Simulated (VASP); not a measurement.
# AgB2 (P6/mmm) in VASP: notebook

Runs on AgB2. Level: r2SCAN. Tasks: single point.

All numbers are computed with VASP 6.6.1; they aren't measurements. Logs are shortened: lines on timing, memory, paths and dates and some standing lists are left out, and cuts for length are marked.

## (1) The crystal as given

It takes space group P6/mmm (No. 191, hexagonal). Conventional cell: a = 3.000 Å, b = 3.000 Å, c = 3.240 Å, α = 90.00°, β = 90.00°, γ = 120.00°. Ag (site symmetry 6/mmm) has 12 B at 2.37 Å as nearest neighbours. Around B (site symmetry -6m2) lie 3 B at 1.73 Å.

## (2) Single point, r2SCAN

INCAR

```
SYSTEM = AgB2
PREC = Accurate
ENCUT = 520
EDIFF = 1E-6
ISMEAR = 0
SIGMA = 0.05
LREAL = .False.
LASPH = .True.
NELM = 100
ALGO = Normal
ISIF = 2
LWAVE = .False.
LCHARG = .False.
METAGGA = R2SCAN
LMIXTAU = .True.
ADDGRID = .False.
```

KPOINTS

```
regular mesh
0
Gamma
  7 7 6
  0 0 0
```

POSCAR

```
AgB2
1.0
    3.0000000000      0.0000000000      0.0000000000
   -1.5000000000      2.5980762114      0.0000000000
    0.0000000000      0.0000000000      3.2400000000
Ag B
1 2
Direct
    0.0000000000      0.0000000000      0.0000000000
    0.6666666667      0.3333333333      0.5000000000
    0.3333333333      0.6666666667      0.5000000000
```

Potentials or basis: VASP PAW PBE potentials, release 64 (Ag, B).

Launch:

```
cat potpaw_PBE.64/Ag/POTCAR potpaw_PBE.64/B/POTCAR > POTCAR
mpirun -np 1 vasp_std > vasp.out
```

OUTCAR:

```text
SYSTEM = AgB2
   PREC = Accurate
   ENCUT = 520
   EDIFF = 1E-6
   ISMEAR = 0
   LREAL = .False.
   LASPH = .True.
   NELM = 100
   ISIF = 2
   METAGGA = R2SCAN

 Found     32 irreducible k-points:

 Following reciprocal coordinates:
            Coordinates               Weight
  0.000000  0.000000  0.000000      1.000000
  0.142857  0.000000  0.000000      6.000000
  0.285714 -0.000000  0.000000      6.000000
  0.428571 -0.000000  0.000000      6.000000
  0.142857  0.142857  0.000000      6.000000
  0.285714  0.142857  0.000000     12.000000
   k-points           NKPTS =     32   k-points in BZ     NKDIM =     32   number of bands    NBANDS=     12
   number of dos      NEDOS =    301   number of ions     NIONS =      3
   total plane-waves  NPLWV =  13824
   dimension x,y,z NGX =    24 NGY =   24 NGZ =   24
   dimension x,y,z NGXF=    48 NGYF=   48 NGZF=   48
   ions per type =               1   2
   NGX,Y,Z   is equivalent  to a cutoff of  13.30, 13.30, 12.31 a.u.
   NGXF,Y,Z  is equivalent  to a cutoff of  26.60, 26.60, 24.63 a.u.
 SYSTEM =  AgB2
   PREC   = accura    normal or accurate (medium, high low for compatibility)
   ISTART =      0    job   : 0-new  1-cont  2-samecut
   ICHARG =      2    charge: 1-file 2-atom 10-const
   ISPIN  =      1    spin polarized calculation?
   LNONCOLLINEAR =      F non collinear calculations
   LSORBIT =      F    spin-orbit coupling
   LASPH  =      T    aspherical Exc in radial PAW
   ENCUT  =  520.0 eV  38.22 Ry    6.18 a.u.   5.58  5.58  6.02*2*pi/ulx,y,z
   NELM   =    100;   NELMIN=  2; NELMDL= -5     # of ELM steps
   EDIFF  = 0.1E-05   stopping-criterion for ELM
   LREAL  =      F    real-space projection
   EDIFFG = 0.1E-04   stopping-criterion for IOM
   NSW    =      0    number of steps for IOM
   IBRION =     -1    ionic relax: 0-MD 1-quasi-New 2-CG
   NFREE  =      0    steps in history (QN), initial steepest desc. (CG)
   ISIF   =      2    stress and relaxation
   ISYM   =      2    0-nonsym 1-usesym 2-fastsym
   POTIM  = 0.5000    time-step for ionic-motion
   TEBEG  =    0.0;   TEEND  =   0.0 temperature during run
   PSTRESS=    0.0 pullay stress
   NELECT =      17.0000    total number of electrons
   NUPDOWN=      -1.0000    fix difference up-down
   EMIN   =  10.00;   EMAX   =-10.00  energy-range for DOS
   EFERMI =   0.00;   METHOD = LEGACY
   ISMEAR =     0;   SIGMA  =   0.05  broadening in eV -4-tet -1-fermi 0-gaus
   EFERMI_NEDOS =   21; number of points for ismear=-14 and -15
   IALGO  =     38    algorithm
   IMIX   =      4    mixing-type and parameters
     AMIX     =   0.40;   BMIX     =  1.00
     AMIX_MAG =   1.60;   BMIX_MAG =  1.00
  volume/ion in A,a.u.               =       8.42        56.81
  Fermi-wavevector in a.u.,A,eV,Ry     =   1.434779  2.711340 28.008838  2.058591
  Thomas-Fermi vector in A             =   2.554150
   LORBIT       =      0    0 simple, 1 ext, 2 COOP (PROOUT), +10 PAW based schemes
   METAGGA = R2SCAN    functional components
   LHFCALC =     F    Hartree Fock is set to
   AEXX    =    0.0000 exact exchange contribution
   IVDW    =     0    specifies the selected vdW correction
   LEPSILON=     F    determine dielectric tensor
   LRPA    =     F    only Hartree local field effects (RPA)
 non-spin polarized calculation
 Gauss-broadening in eV      SIGMA  =   0.05
  energy-cutoff  :      520.00
  volume of cell :       25.25
 maximum number of plane-waves:       697
 NGX is ok and might be reduce to    24
   NGX = 11   NGY = 11   NGZ = 13

 number of electron      16.9999992 magnetization

 Free energy of the ion-electron system (eV)
  ---------------------------------------------------
  ext. energy  EPLUGINS =         0.00000000
  ---------------------------------------------------
  free energy    TOTEN  =       -33.12702606 eV

  energy without entropy =      -33.12389501  energy(sigma->0) =      -33.12546054

 E-fermi :  10.7072     XC(G=0): -14.2462

 val. band max:       10.7002550478   @ k =   0.1429   0.0000   0.3333
 cond. band min:      10.7283119450   @ k =   0.4286   0.1429   0.3333
 fundamental gap:      0.0280568972
 Fermi energy:        10.7072255366

 k-point     1 :       0.0000    0.0000    0.0000
  band No.  band energies     occupation
      1      -4.4356      2.00000
      2       3.2889      2.00000
      3       3.7266      2.00000
      4       3.7266      2.00000
      5       5.3540      2.00000
      6       5.3540      2.00000
      7       7.3796      2.00000
      8      11.8193      0.00000
      9      11.8193      0.00000
     10      16.6134      0.00000
     11      16.6134      0.00000
     12      16.7627      0.00000

 k-point     2 :       0.1429    0.0000    0.0000
  band No.  band energies     occupation
      1      -4.0231      2.00000
      2       3.3792      2.00000
      3       3.4659      2.00000
      4       3.9940      2.00000
      5       4.5092      2.00000
      6       5.2939      2.00000
      7       8.7199      2.00000
      8      10.1538      2.00000
      9      10.5884      1.99923
     10      16.4756      0.00000
     11      17.5987      0.00000
     12      18.5697      0.00000

 k-point     3 :       0.2857   -0.0000    0.0000
  band No.  band energies     occupation
      1      -2.8415      2.00000
      2       2.5079      2.00000
      3       3.5775      2.00000
      4       3.6274      2.00000
      5       4.7151      2.00000
      6       5.1613      2.00000
      7       7.9324      2.00000
      8       8.8150      2.00000
      9      11.0154      0.00000
     10      16.5982      0.00000
     11      17.8061      0.00000
     12      17.9786      0.00000

 k-point     4 :       0.4286   -0.0000    0.0000
  band No.  band energies     occupation
      1      -1.0840      2.00000
      2       1.0211      2.00000
      3       3.0996      2.00000
      4       3.3270      2.00000
      5       5.0575      2.00000
      6       5.6235      2.00000
      7       7.1732      2.00000
      8       7.4603      2.00000
      9      13.2968      0.00000
     10      15.8309      0.00000
     11      17.0497      0.00000
     12      17.7329      0.00000

 k-point     5 :       0.1429    0.1429    0.0000
  band No.  band energies     occupation
      1      -3.2241      2.00000
      2       2.8441      2.00000
      3       3.6365      2.00000
      4       3.8356      2.00000
      5       4.4440      2.00000
      6       5.1168      2.00000
      7       8.6673      2.00000
      8       8.8451      2.00000
      9      10.4138      2.00000
     10      16.8595      0.00000
     11      18.4683      0.00000
     12      18.8842      0.00000

 k-point     6 :       0.2857    0.1429    0.0000
  band No.  band energies     occupation
      1      -1.7331      2.00000
      2       1.9009      2.00000
      3       3.3507      2.00000
      4       3.3840      2.00000
      5       4.8328      2.00000
      6       5.1665      2.00000
      7       7.1890      2.00000
      8       7.5236      2.00000
      9      12.7234      0.00000
     10      16.6883      0.00000
     11      17.3563      0.00000
     12      18.9646      0.00000

 [... further k-points ...]
[... 5 lines left out ...]
  --------------------------------------------------------------------------------------
  -------------------------------------------------------------------------------------
  Total        6.6043449      6.6043449     12.0231850      0.0000000     -0.0000000      0.0000000
  in kB      419.0078638    419.0078638    762.8022447      0.0000000     -0.0000000      0.0000000
  external PRESSURE =     533.6059907 kB  Pullay stress =       0.0000000 kB

 VOLUME and BASIS-vectors are now :
 -----------------------------------------------------------------------------
  energy-cutoff  :      520.00
  volume of cell :       25.25
      direct lattice vectors                 reciprocal lattice vectors
     3.000000000  0.000000000  0.000000000     0.333333333  0.192450090  0.000000000
    -1.500000000  2.598076211  0.000000000     0.000000000  0.384900179  0.000000000
     0.000000000  0.000000000  3.240000000     0.000000000  0.000000000  0.308641975

 POSITION                                       TOTAL-FORCE (eV/Angst)
 -----------------------------------------------------------------------------------
      0.00000      0.00000      0.00000         0.000000      0.000000      0.000000
      1.50000      0.86603      1.62000         0.000000     -0.000000     -0.000000
     -0.00000      1.73205      1.62000        -0.000000      0.000000      0.000000
 -----------------------------------------------------------------------------------
    total drift:                               -0.000000      0.000000      0.000000

  FREE ENERGIE OF THE ION-ELECTRON SYSTEM (eV)
  ---------------------------------------------------
  free  energy   TOTEN  =       -33.1270260569 eV

  energy  without entropy=      -33.1238950141  energy(sigma->0) =      -33.12546054
```

Wall time 14 s (1 thread of Intel Xeon 6975P-C (Granite Rapids), shared host); peak memory 0.15 GiB.

These settings aren't checked as converged: the numbers below hold their error.

Results:

```yaml
Free_energy: -33.1270 eV
Pressure: 53.4 GPa
Band_gap_on_the_k_mesh: none (metal or under the smearing width)
```

Caveat: the pressure on the cell as given is tens of GPa; the PAW data sets were made with another functional, which shifts forces and pressure a little.

## (3) Single point, r2SCAN

INCAR is that of step 2.

KPOINTS is that of step 2.

POSCAR

```
AgB2
1.0
    3.0000000000      0.0000000000      0.0000000000
   -1.5000000000      2.5980762114      0.0000000000
    0.0000000000      0.0000000000      3.2400000000
Ag B
1 2
Direct
    0.0172000000      0.0014340000     -0.0107780000
    0.6537670000      0.3220700000      0.4709270000
    0.3421410000      0.7037590000      0.5156140000
```

Potentials or basis: VASP PAW PBE potentials, release 64 (Ag, B).

Launch:

```
cat potpaw_PBE.64/Ag/POTCAR potpaw_PBE.64/B/POTCAR > POTCAR
mpirun -np 1 vasp_std > vasp.out
```

Run time: 47 s. Hardware: 1 thread of Intel Xeon 6975P-C (Granite Rapids), shared host; peak memory 0.18 GiB.

These settings aren't checked as converged: the numbers below hold their error.

What came out:

| Property | Result |
| --- | --- |
| Free energy | -32.9516 eV |
| Pressure | 57.4 GPa |
| Largest force | 1.857 eV/Å |
| Band gap on the k mesh | none (metal or under the smearing width) |

Caveat: the PAW data sets were made with another functional, which shifts forces and pressure a little.
